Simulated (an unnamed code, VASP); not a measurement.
# Cross-check of AlP between VASP and the unnamed code, part 2 of 2

Aim: how closely do two programs agree when they are given the same cell, functional and k mesh? The cell is taken from a series of runs on this material, whose earlier steps may have relaxed, scaled, displaced or heated it; both programs get it as it stands.

VASP 6.6.1 and the unnamed code.

So far: Starting point; VASP: zone-centre phonons, LDA.

## (3) the unnamed code: zone-centre phonons, LDA

Level of this step: the unnamed code beside VASP: Kohn-Sham DFT, plane waves, LDA (unnamed code).

Unnamed-code runs on norm-conserving files, of PseudoDojo where its log says so.

The same cell, functional (in two slightly different forms) and mesh now go to the unnamed code.

The input, input.yaml:

```yaml
crystal:
  lattice:
    - [-2.713277509, 0.0, 2.713277509]
    - [0.0, 2.713277509, 2.713277509]
    - [-2.713277509, 2.713277509, 0.0]
  atoms:
    - { symbol: Al, position: [0.0, 0.0, 0.0] }
    - { symbol: P, position: [0.25, 0.25, 0.25] }
kpoints:
  mp_grid: { grid: [8, 8, 8] }
hamiltonian:
  xc: lda
  pseudopotentials: { kind: nc, accuracy: standard }
scf:
  occupations: { method: fixed }
output:
  eigenvalues: true
basis:
  ecutwfc: 653.073
phonons:
  method: dfpt
  dielectric: true
  rigid_motions: translations
  raman: true
```

Run with:

```
$ dft run input.yaml --threads 2 --pin off --max-ram 4096MiB --backend cpu --events-out ev --progress --plain --runs-dir out
```

Log:

```text
Warning: basis.ecutwfc = 653.073 eV is below the records' recommended 653.07327 eV, and the density's cutoff is lower with it unless basis.ecutrho_ratio is high enough to keep the records' density cutoff: compare with a run at a higher cutoff
Engine: dft, x86_64-unknown-linux-gnu
Pseudopotentials: kind: nc
Pseudopotential: Al, nc, valence charge 3, recommended cutoff 598.650497 eV (normal), Al.nc.paw (PseudoDojo's, or run here from an input of PseudoDojo's; its table is named by hamiltonian.pseudopotentials.accuracy)
Pseudopotential: P, nc, valence charge 5, recommended cutoff 653.07327 eV (normal), P.nc.paw (PseudoDojo's, or run here from an input of PseudoDojo's; its table is named by hamiltonian.pseudopotentials.accuracy)
Functional definition: SPW92
  exchange = slater_x
  correlation = pw_c
Crystal: 2 atoms, lattice volume = 39.950 Å³
Basis set: ecut = 653.073 eV, 1459 PW (Γ), exchange–correlation on 64×64×64 points (8 copies of the dense FFT grid, shifted against one another)
Bands: 8, of which v1, the nominal top of the filled ones, is band 4 counted from 1 (3 counted from 0)
Symmetry: 24 space group operations
k-points: 95 of 512 (irreducible under 4 space group operations, time reversal used)
Non-local potential: Al, projectors of the file, l = 0: 2, l = 1: 2, l = 2: 2
Non-local potential: P, projectors of the file, l = 0: 2, l = 1: 2, l = 2: 2
Initial density: superposition of atomic densities (chi_scale 0.1, normalization cell, long waves kept (reshape's long-wave potential 0.00 eV rms))
Initial wavefunctions: pseudopotential atomic-orbital guess
Functional: x = slater, c = lda
SCF iter   1: F=—  HF=-255.098994 eV  |F-HF|=—  |Δ(HF+E_count)|=         —  Δρ=4.63e-2  dr2=1.09e0  ethr=3.10e-3  ⟨swp⟩=5.2  Hψ=5581  notcnv=0  defer=175
preconditioner: auto → none  [insulator: Δε(μ)=2.125 eV  Ē_g=10.275 eV  n_scr=8 (ndim 8)  ℏωp=16.6 eV  f_vac=0.000  ε∞_Penn≈3.6]
SCF iter   2: F=—  HF=-254.779358 eV  |F-HF|=—  |Δ(HF+E_count)|=   3.20e-1  Δρ=1.84e-2  dr2=9.34e-2  ethr=3.10e-3  ⟨swp⟩=3.6  Hψ=2274  notcnv=0  defer=172
SCF iter   3: F=—  HF=-254.760550 eV  |F-HF|=—  |Δ(HF+E_count)|=   1.88e-2  Δρ=6.10e-3  dr2=1.06e-2  ethr=1.17e-3  ⟨swp⟩=1.0  Hψ=760  notcnv=0  defer=149
SCF iter   4: F=—  HF=-254.758651 eV  |F-HF|=—  |Δ(HF+E_count)|=   1.90e-3  Δρ=4.87e-4  dr2=8.07e-5  ethr=1.32e-4  ⟨swp⟩=2.3  Hψ=1003  notcnv=0  defer=163
SCF iter   5: F=—  HF=-254.758666 eV  |F-HF|=—  |Δ(HF+E_count)|=   1.43e-5  Δρ=6.48e-5  dr2=9.50e-7  ethr=1.01e-6  ⟨swp⟩=2.2  Hψ=1156  notcnv=0  defer=174
SCF iter   6: F=—  HF=-254.758666 eV  |F-HF|=—  |Δ(HF+E_count)|=   1.85e-8  Δρ=1.17e-5  dr2=2.99e-8  ethr=1.19e-8  ⟨swp⟩=2.6  Hψ=1139  notcnv=0  defer=21
SCF iter   7: F=—  HF=-254.758666 eV  |F-HF|=—  |Δ(HF+E_count)|=   1.00e-9  Δρ=1.61e-6  dr2=6.78e-10  ethr=3.73e-10  ⟨swp⟩=2.1  Hψ=1133  notcnv=0  defer=21
SCF iter   8: F=-254.758666 eV  HF=-254.758666 eV  |F-HF|=9.95e-13  |Δ(HF+E_count)|=  1.41e-10  Δρ=1.54e-7  dr2=5.55e-12  ethr=1.25e-12  ⟨swp⟩=9.5  Hψ=6153  notcnv=0
SCF 1 converged in 8 iterations: F = -254.758666 eV  dr2 = 5.55e-12
DFPT response loops at Γ: preconditioner auto → none (the input reference at scf.mixing.eps_inf says where Resta's filter doesn't serve); β = 0.50; Broyden in place of MSR1
── the response to a field inside a basis, on 10×10×10 k-points: an SCF that follows is theirs, and a resumed run solves both again ──
Bands: 5, of which v1, the nominal top of the filled ones, is band 4 counted from 1 (3 counted from 0)
k-points: 110
Initial density: handed on by an earlier stage of this run
Initial wavefunctions: pseudopotential atomic-orbital guess (no wavefunctions were taken with the density)
Eigensolver: Dense (110 Hₖ)
SCF iter   1: F=—  HF=-254.759273 eV  |F-HF|=—  |Δ(HF+E_count)|=         —  Δρ=5.07e-5  dr2=1.51e-6  ethr=1.00e-1
preconditioner: auto → none  [insulator: Δε(μ)=1.585 eV  Ē_g=7.792 eV  n_scr=8 (ndim 8)  ℏωp=16.6 eV  f_vac=0.000  ε∞_Penn≈5.5]
SCF iter   2: F=—  HF=-254.759272 eV  |F-HF|=—  |Δ(HF+E_count)|=   4.28e-7  Δρ=1.61e-5  dr2=5.82e-8  ethr=1.89e-8
SCF iter   3: F=—  HF=-254.759272 eV  |F-HF|=—  |Δ(HF+E_count)|=   8.23e-9  Δρ=6.85e-6  dr2=8.69e-9  ethr=7.28e-10
SCF iter   4: F=-254.759272 eV  HF=-254.759272 eV  |F-HF|=7.29e-11  |Δ(HF+E_count)|=   4.13e-9  Δρ=7.60e-7  dr2=8.26e-11  ethr=1.09e-10
SCF 1 converged in 4 iterations: F = -254.759272 eV  dr2 = 8.26e-11
DFPT response loops at Γ: mixed as the last ones told, above
DFPT response loops at Γ: mixed as the last ones told, above
WARN: field response: ε∞ stands inside a basis, on 10×10×10 points; the force constants stand on the 8×8×8 k-mesh, whose period is 13.33 times the interband length at k = (0.0000, 0.0000, 0.0000), direct gap 3.246 eV, under 14: take them and everything formed from them as unconverged, and compare with a denser kpoints.mp_grid
SCF converged after 8 iterations
Free energy (F): -254.758666 eV
Harris-Foulkes:  -254.758666 eV  (|F-HF|=9.95e-13)
Internal energy: -254.758666 eV  (E = F + TS)
E sigma→0 (E₀):  -254.758666 eV
Fermi energy:    5.014849 eV
--- Per-component energies (eV) ---
  E_band       = 4.055258
  E_kinetic    = 93.025946
  E_local      = -88.163069  (includes V_loc(G=0)·N_el)
  E_nonlocal   = 41.060957
  E_hartree    = 24.597704
  E_xc         = -86.535641
  E_vxc        = -91.063994  (∫ρ·V_xc dr)
  E_ewald      = -238.744563
  E_smearing   = -0.000000  (= −TS)
  E_closure    = 0.000000  (closes the sum)
  Σ components = -254.758666   (vs F -254.758666, Δ=0.00e0)
--- Band table (eV; the first three rows and the last of 95) ---
  k-point 0: bands = ["-6.6047", "5.0148", "5.0148", "5.0148", "8.2610", "9.5160", "9.5160", "9.5160"]
  k-point 1: bands = ["-6.4280", "3.7600", "4.8623", "4.8623", "8.6672", "9.8043", "9.8043", "10.0565"]
  k-point 2: bands = ["-5.9295", "1.7701", "4.5614", "4.5614", "8.2639", "10.1087", "10.1087", "11.9013"]
  k-point 94: bands = ["-4.1801", "-0.4010", "2.8587", "2.8587", "6.4344", "7.3497", "16.0502", "16.0502"]
--- Phonons (Γ-DFPT): 2 representative perturbations + reference, on 95 of 512 k-points (Σ response iterations 5) ---
  k mesh reduced under 4 symmetry operations, with k and −k counted as one. Each operation leaves every solved perturbation unchanged. A smaller set is not considered because the run solves the response to a homogeneous field
  ASR residual: 8.952e-5 → 0.000e0 eV/Å²; symmetrization residual: 1.588e-7 eV/Å²
  ASR residual per site (eV/Å²): 3.44e-6 8.95e-5
  Γ frequencies (cm⁻¹): 0.00 0.00 0.00 441.02 441.02 441.02
  ε∞ (high-frequency dielectric tensor):
        8.307510    -0.000000     0.000000
       -0.000000     8.307510    -0.000000
        0.000000    -0.000000     8.307510
  ε⁰ (static dielectric tensor: ions relaxed, cell fixed):
       10.437998    -0.000000     0.000000
       -0.000000    10.437998    -0.000000
        0.000000    -0.000000    10.437998
  ε⁰ − ε∞ (ionic part):
        2.130489    -0.000000     0.000000
       -0.000000     2.130489    -0.000000
        0.000000    -0.000000     2.130489
  softest optical mode at Γ: 441.02 cm⁻¹; the repairs (sum rule, projections) moved no ω² at Γ by more than (0.89 cm⁻¹)²
  Born effective charges Z* (e; rows j = field, columns β = displacement):
    site 0:
         2.20256   -0.00000   -0.00000
         0.00000    2.20256    0.00000
         0.00000    0.00000    2.20256
    site 1:
        -2.20256    0.00000    0.00000
        -0.00000   -2.20256   -0.00000
        -0.00000   -0.00000   -2.20256
  Z* charge neutrality: 2.390e-4 e pre-enforcement
  solved inside a basis spanned on kpoints, on 10×10×10 k-points transformed towards the longest dipole: ε∞ is read to err by 2.3e-2, Z* by 7.4e-3 e (field_mesh: kpoints solves on kpoints); Z* is corrected for what the basis lacks
  Raman tensors (in the event stream and the table raman_tensors.tsv): an entry may err by 3.4e-3 Å², one of the second-order susceptibility by 3.2e-2 pm/V (basis, points and sum rule); their sum over the sites missed zero by 2.919e-5 Å² ahead of its enforcement
  optical modes at Γ without the LO–TO term, one row a degenerate level:
      ω (cm⁻¹)  modes    IR ((D/Å)²/amu)  static Raman (Å⁴/amu)  depolarisation
        441.02      3            23.2848                87.5008           0.750
  optical modes at Γ + LO–TO along q̂ = [1.0000, 0.0000, 0.0000]:
      ω (cm⁻¹)  modes    IR ((D/Å)²/amu)  static Raman (Å⁴/amu)  depolarisation
        441.02      2            15.5232                58.3338           0.750
        494.35      1             7.7616                85.1664           0.750
  optical modes at Γ + LO–TO along q̂ = [0.0000, 1.0000, 0.0000]:
      ω (cm⁻¹)  modes    IR ((D/Å)²/amu)  static Raman (Å⁴/amu)  depolarisation
        441.02      2            15.5232                58.3338           0.750
        494.35      1             7.7616                85.1664           0.750
  optical modes at Γ + LO–TO along q̂ = [0.0000, 0.0000, 1.0000]:
      ω (cm⁻¹)  modes    IR ((D/Å)²/amu)  static Raman (Å⁴/amu)  depolarisation
        441.02      2            15.5232                58.3338           0.750
        494.35      1             7.7616                85.1664           0.750
```

It took 54 s on 2 threads of Intel Xeon Platinum 8488C (Sapphire Rapids), shared host; peak memory 0.67 GiB.

## (4) Side by side

Known differences besides the potentials themselves: fixed occupations in the unnamed code, narrow Gaussian smearing in VASP; VASP's response is taken on the typed mesh, the unnamed code refines its own for the field response alone; the cutoff is 653.073 eV in the unnamed code and 500 eV in VASP; VASP's log shows a relativistic correction to its local exchange, the unnamed code's none. Total energies have different zeros and are not compared.

Compared:

```
                                     quantity  unnamed  VASP  difference
                                        ε∞ xx    8.31   8.58     -3.19 %
                                        ε∞ yy    8.31   8.58     -3.19 %
                                        ε∞ zz    8.31   8.58     -3.19 %
Born charge of Al1 (mean of the diagonal) (e)    2.20   2.23       -0.03
 Born charge of P2 (mean of the diagonal) (e)   -2.20  -2.23       +0.03
                   optical mode 1 to 3 (cm⁻¹)   441.0  442.7     -0.38 %
```

Modes are paired by rising frequency, not by their patterns, so a pair may set unlike modes beside each other; they are those without the splitting of longitudinal modes.

## (5) Summary of results

| Quantity | Value |
| --- | --- |
| r.m.s. difference of the optical zone-centre modes, each program's sorted by frequency (zone-centre phonons, LDA) | 1.7 cm⁻¹ |
| difference in ε∞ xx (zone-centre phonons, LDA) | -3.2 % |

The r.m.s. difference of the optical zone-centre modes, each program's sorted by frequency is 1.7 cm⁻¹ (zone-centre phonons, LDA). Among the rows given in per cent, the largest difference of the zone-centre phonons, LDA pair is in ε∞ xx, -3.2 %. How closely two codes agree says nothing of how well the functional describes the real material.

[Lines on the potential files, build, host, timing and source positions are cut from VASP's logs without a mark.]

[Logs are printed without paths, hosts, clocks, repeated set-up lines and the standing remarks that a program may print on its own settings, such as how far it seeks lower states.]

[Hosts, paths, dates, database ids (printed as entryN), source tags and the programs' standing remarks are cut or masked in the printed files.]

[VASP runs that did not converge can be left out without a line of their own.]
